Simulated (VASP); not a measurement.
# LaTiO3 (Pm-3m) in VASP: notebook

The runs below take LaTiO3 through single point, with PBEsol.

Everything below comes from runs of VASP 6.6.1. Logs are shortened: lines on timing, memory, paths and dates and some standing lists are left out, and cuts for length are marked.

## (1) The cell of the first run

The structure is cubic, space group Pm-3m (No. 221). The conventional cell has a = 3.756 Å, b = 3.756 Å, c = 3.756 Å, α = 90.00°, β = 90.00°, γ = 90.00°. Within 3.5 Å of La (site symmetry m-3m) lie 12 O at 2.66 Å and 8 Ti at 3.25 Å. Ti (site symmetry m-3m) has 6 O at 1.88 Å within 2.5 Å. O (site symmetry 4/mmm) has 2 Ti at 1.88 Å within 2.5 Å.

## (2) Single point, PBEsol

INCAR reads:

```
PREC = Accurate ; ENCUT = 520
EDIFF = 1E-6 ; ISMEAR = -1
SIGMA = 0.1 ; LREAL = False
LASPH = True ; NELM = 60
ALGO = Normal ; ISIF = 2
LWAVE = False ; LCHARG = True
GGA = PS ; LELF = True
LVHAR = True ; NBANDS = 28
```

KPOINTS reads:

```
regular mesh
0
Gamma
  6 6 6
```

POSCAR reads:

```
LaTiO3
1.0
    3.7564731679      0.0000000000      0.0000000000
    0.0000000000      3.7564731679      0.0000000000
    0.0000000000      0.0000000000      3.7564731679
La Ti O
1 1 3
Direct
    0.0000000000      0.0000000000      0.0000000000
    0.5000000000      0.5000000000      0.5000000000
    0.5000000000      0.5000000000      0.0000000000
    0.0000000000      0.5000000000      0.5000000000
    0.5000000000      0.0000000000      0.5000000000
```

Potentials or basis: VASP PAW PBE potentials, release 64 (La, Ti_sv, O).

Run with:

```console
> cat potpaw_PBE.64/La/POTCAR potpaw_PBE.64/Ti_sv/POTCAR potpaw_PBE.64/O/POTCAR > POTCAR
> mpirun -np 1 vasp_std > vasp.out
```

OUTCAR:

```text
PREC = Accurate
   ENCUT = 520
   EDIFF = 1E-6
   ISMEAR = -1
   LREAL = False
   LASPH = True
   NELM = 60
   ISIF = 2
   GGA = PS

 ion  position               nearest neighbor table
   1  0.000  0.000  0.000-   3 2.66   4 2.66   5 2.66   4 2.66   5 2.66   3 2.66   4 2.66   4 2.66
                             3 2.66   5 2.66   5 2.66   3 2.66   2 3.25   2 3.25   2 3.25   2 3.25
   2  0.500  0.500  0.500-   3 1.88   4 1.88   5 1.88   3 1.88   5 1.88   4 1.88   1 3.25   1 3.25
                             1 3.25   1 3.25   1 3.25   1 3.25   1 3.25   1 3.25
   3  0.500  0.500  0.000-   2 1.88   2 1.88   1 2.66   1 2.66   1 2.66   1 2.66
   4  0.000  0.500  0.500-   2 1.88   2 1.88   1 2.66   1 2.66   1 2.66   1 2.66
   5  0.500  0.000  0.500-   2 1.88   2 1.88   1 2.66   1 2.66   1 2.66   1 2.66

  LATTYP: Found a simple cubic cell.
 ALAT       =     3.7564731679

  Lattice vectors:

 A1 = (   3.7564731679,   0.0000000000,   0.0000000000)
 A2 = (   0.0000000000,   3.7564731679,   0.0000000000)
 A3 = (   0.0000000000,   0.0000000000,   3.7564731679)

Analysis of symmetry for initial positions (statically):
=====================================================================
 Subroutine PRICEL returns:
 Original cell was already a primitive cell.

 Routine SETGRP: Setting up the symmetry group for a
 simple cubic supercell.

 Subroutine GETGRP returns: Found 48 space group operations
 (whereof 48 operations were pure point group operations)
 out of a pool of 48 trial point group operations.

The static configuration has the point symmetry O_h .

Analysis of symmetry for dynamics (positions and initial velocities):
=====================================================================
 Subroutine PRICEL returns:
 Original cell was already a primitive cell.

 Routine SETGRP: Setting up the symmetry group for a
 simple cubic supercell.

 Subroutine GETGRP returns: Found 48 space group operations
 (whereof 48 operations were pure point group operations)
 out of a pool of 48 trial point group operations.

The dynamic configuration has the point symmetry O_h .

 Subroutine INISYM returns: Found 48 space group operations
 (whereof 48 operations are pure point group operations),
 and found     1 'primitive' translations

----------------------------------------------------------------------------------------

                                     Primitive cell

  volume of cell :      53.0079

  direct lattice vectors                    reciprocal lattice vectors
     3.756473168  0.000000000  0.000000000     0.266207146  0.000000000  0.000000000
     0.000000000  3.756473168  0.000000000     0.000000000  0.266207146  0.000000000
     0.000000000  0.000000000  3.756473168     0.000000000  0.000000000  0.266207146

  length of vectors
     3.756473168  3.756473168  3.756473168     0.266207146  0.266207146  0.266207146

  position of ions in fractional coordinates (direct lattice)
     0.000000000  0.000000000  0.000000000
     0.500000000  0.500000000  0.500000000
     0.500000000  0.500000000  0.000000000
     0.000000000  0.500000000  0.500000000
     0.500000000  0.000000000  0.500000000

  ion indices of the primitive-cell ions
   primitive index   ion index
                 1           1
                 2           2
                 3           3
                 4           4
                 5           5

----------------------------------------------------------------------------------------

 KPOINTS: regular mesh

Automatic generation of k-mesh.
 Grid dimensions read from file:
 generate k-points for:    6    6    6

 Generating k-lattice:

  Cartesian coordinates                     Fractional coordinates (reciprocal lattice)
     0.044367858  0.000000000  0.000000000     0.166666667  0.000000000  0.000000000
     0.000000000  0.044367858  0.000000000     0.000000000  0.166666667  0.000000000
     0.000000000  0.000000000  0.044367858     0.000000000  0.000000000  0.166666667

  Length of vectors
     0.044367858  0.044367858  0.044367858

  Shift w.r.t. Gamma in fractional coordinates (k-lattice)
     0.000000000  0.000000000  0.000000000

 Subroutine IBZKPT returns following result:
 ===========================================

 Found     20 irreducible k-points:

 Following reciprocal coordinates:
            Coordinates               Weight
  0.000000  0.000000  0.000000      1.000000
  0.166667  0.000000  0.000000      6.000000
  0.333333  0.000000  0.000000      6.000000
  0.500000  0.000000  0.000000      3.000000
  0.166667  0.166667  0.000000     12.000000
  0.333333  0.166667  0.000000     24.000000
[... 12 lines left out ...]
  0.500000  0.500000  0.333333      6.000000
  0.500000  0.500000  0.500000      1.000000
   k-points           NKPTS =     20   k-points in BZ     NKDIM =     20   number of bands    NBANDS=     28
   number of dos      NEDOS =    301   number of ions     NIONS =      5
   total plane-waves  NPLWV =  21952
   dimension x,y,z NGX =    28 NGY =   28 NGZ =   28
   dimension x,y,z NGXF=    56 NGYF=   56 NGZF=   56
   ions per type =               1   1   3
   NGX,Y,Z   is equivalent  to a cutoff of  12.39, 12.39, 12.39 a.u.
   NGXF,Y,Z  is equivalent  to a cutoff of  24.78, 24.78, 24.78 a.u.
 SYSTEM =  unknown system
   PREC   = accura    normal or accurate (medium, high low for compatibility)
   ISTART =      0    job   : 0-new  1-cont  2-samecut
   ICHARG =      2    charge: 1-file 2-atom 10-const
   ISPIN  =      1    spin polarized calculation?
   LNONCOLLINEAR =      F non collinear calculations
   LSORBIT =      F    spin-orbit coupling
   LASPH  =      T    aspherical Exc in radial PAW
   ENCUT  =  520.0 eV  38.22 Ry    6.18 a.u.   6.98  6.98  6.98*2*pi/ulx,y,z
   NELM   =     60;   NELMIN=  2; NELMDL= -5     # of ELM steps
   EDIFF  = 0.1E-05   stopping-criterion for ELM
   LREAL  =      F    real-space projection
[... 7 lines left out ...]
   TEBEG  =    0.0;   TEEND  =   0.0 temperature during run
   PSTRESS=    0.0 pullay stress
   NELECT =      41.0000    total number of electrons
   NUPDOWN=      -1.0000    fix difference up-down
   EMIN   =  10.00;   EMAX   =-10.00  energy-range for DOS
   EFERMI =   0.00;   METHOD = LEGACY
   ISMEAR =    -1;   SIGMA  =   0.10  broadening in eV -4-tet -1-fermi 0-gaus
   EFERMI_NEDOS =   21; number of points for ismear=-14 and -15
   IALGO  =     38    algorithm
   IMIX   =      4    mixing-type and parameters
     AMIX     =   0.40;   BMIX     =  1.00
     AMIX_MAG =   1.60;   BMIX_MAG =  1.00
  volume/ion in A,a.u.               =      10.60        71.54
  Fermi-wavevector in a.u.,A,eV,Ry     =   1.502758  2.839802 30.725802  2.258283
  Thomas-Fermi vector in A             =   2.613957
   LORBIT       =      0    0 simple, 1 ext, 2 COOP (PROOUT), +10 PAW based schemes
   GGA     = PS    functional components
   LHFCALC =     F    Hartree Fock is set to
   AEXX    =    0.0000 exact exchange contribution
   IVDW    =     0    specifies the selected vdW correction
   LEPSILON=     F    determine dielectric tensor
   LRPA    =     F    only Hartree local field effects (RPA)
 non-spin polarized calculation
  energy-cutoff  :      520.00
  volume of cell :       53.01
 maximum number of plane-waves:      1472
 NGX is ok and might be reduce to    28
   NGX = 13   NGY = 13   NGZ = 13

 number of electron      40.9999973 magnetization

 Free energy of the ion-electron system (eV)
  ---------------------------------------------------
  ext. energy  EPLUGINS =         0.00000000
  ---------------------------------------------------
  free energy    TOTEN  =       -45.20355285 eV

  energy without entropy =      -45.14412689  energy(sigma->0) =      -45.17383987

 E-fermi :  12.3876     XC(G=0): -12.6637

 val. band max:       12.3039365534   @ k =   0.5000   0.1667   0.0000
 cond. band min:      12.4921340907   @ k =   0.1667   0.1667   0.1667
 fundamental gap:      0.1881975373
 Fermi energy:        12.3876062568

 k-point     1 :       0.0000    0.0000    0.0000
  band No.  band energies     occupation
      1     -45.2183      2.00000
      2     -21.7940      2.00000
      3     -21.7940      2.00000
      4     -21.7940      2.00000
      5     -21.3089      2.00000
      6      -8.9195      2.00000
[... 20 lines left out ...]
     27      14.2669      0.00000
     28      14.2669      0.00000

 k-point     2 :       0.1667    0.0000    0.0000
  band No.  band energies     occupation
      1     -45.2174      2.00000
      2     -21.8777      2.00000
      3     -21.7920      2.00000
      4     -21.7920      2.00000
      5     -21.2363      2.00000
      6      -9.0737      2.00000
[... 20 lines left out ...]
     27      14.2595      0.00000
     28      14.2845      0.00000

 k-point     3 :       0.3333    0.0000    0.0000
  band No.  band energies     occupation
      1     -45.2155      2.00000
      2     -22.0112      2.00000
      3     -21.7881      2.00000
      4     -21.7881      2.00000
      5     -21.1224      2.00000
      6      -9.5018      2.00000
[... 20 lines left out ...]
     27      14.2738      0.00000
     28      14.2738      0.00000

 k-point     4 :       0.5000    0.0000    0.0000
  band No.  band energies     occupation
      1     -45.2145      2.00000
      2     -22.0692      2.00000
      3     -21.7860      2.00000
      4     -21.7860      2.00000
      5     -21.0728      2.00000
      6      -9.7136      2.00000
[... 454 lines left out ...]
     27      14.3688      0.00000
     28      14.6943      0.00000

 k-point    19 :       0.5000    0.5000    0.3333
  band No.  band energies     occupation
      1     -45.2080      2.00000
      2     -21.9500      2.00000
      3     -21.9500      2.00000
      4     -21.9059      2.00000
      5     -21.0417      2.00000
      6      -7.6905      2.00000
[... 20 lines left out ...]
     27      14.3194      0.00000
     28      14.9004      0.00000

 k-point    20 :       0.5000    0.5000    0.5000
  band No.  band energies     occupation
      1     -45.2071      2.00000
      2     -21.9470      2.00000
      3     -21.9470      2.00000
      4     -21.9470      2.00000
      5     -21.0209      2.00000
      6      -7.4038      2.00000
[... 20 lines left out ...]
     27      14.4197      0.00000
     28      14.5322      0.00000

------------------------ aborting loop because EDIFF is reached ----------------------------------------

  FORCE on cell =-STRESS in cart. coord.  units (eV):
  Direction    XX          YY          ZZ          XY          YZ          ZX
  --------------------------------------------------------------------------------------
  -------------------------------------------------------------------------------------
  Total       10.1666482     10.1666482     10.1666482     -0.0000000     -0.0000000      0.0000000
  in kB      307.2893477    307.2893477    307.2893477     -0.0000000     -0.0000000      0.0000000
  external PRESSURE =     307.2893477 kB  Pullay stress =       0.0000000 kB

 VOLUME and BASIS-vectors are now :
 -----------------------------------------------------------------------------
  energy-cutoff  :      520.00
  volume of cell :       53.01
      direct lattice vectors                 reciprocal lattice vectors
     3.756473168  0.000000000  0.000000000     0.266207146  0.000000000  0.000000000
     0.000000000  3.756473168  0.000000000     0.000000000  0.266207146  0.000000000
     0.000000000  0.000000000  3.756473168     0.000000000  0.000000000  0.266207146

 POSITION                                       TOTAL-FORCE (eV/Angst)
 -----------------------------------------------------------------------------------
      0.00000      0.00000      0.00000         0.000000      0.000000      0.000000
      1.87824      1.87824      1.87824         0.000000      0.000000      0.000000
      1.87824      1.87824      0.00000         0.000000      0.000000      0.000000
      0.00000      1.87824      1.87824         0.000000      0.000000      0.000000
      1.87824      0.00000      1.87824         0.000000      0.000000      0.000000
 -----------------------------------------------------------------------------------
    total drift:                                0.000000      0.000000      0.000000

  FREE ENERGIE OF THE ION-ELECTRON SYSTEM (eV)
  ---------------------------------------------------
  free  energy   TOTEN  =       -45.2035528496 eV

  energy  without entropy=      -45.1441268947  energy(sigma->0) =      -45.17383987
```

Wall time 22 s (1 thread of Intel Xeon Platinum 8559C (Emerald Rapids), shared host); peak memory 0.18 GiB.

What came out:

- Free energy: -45.2036 eV
- Pressure: 30.7 GPa

Caveat: the PAW data sets were made with another functional, which shifts forces and pressure a little; spin-orbit coupling is left out, which moves the levels of the heavy elements; an odd number of electrons without spin polarisation forces a metal; a magnetic or distorted state may lie lower; semilocal functionals often make such compounds metallic where correlation or magnetic order opens a gap, which also shifts bond lengths.

(Part 1 of 2 ends here.)
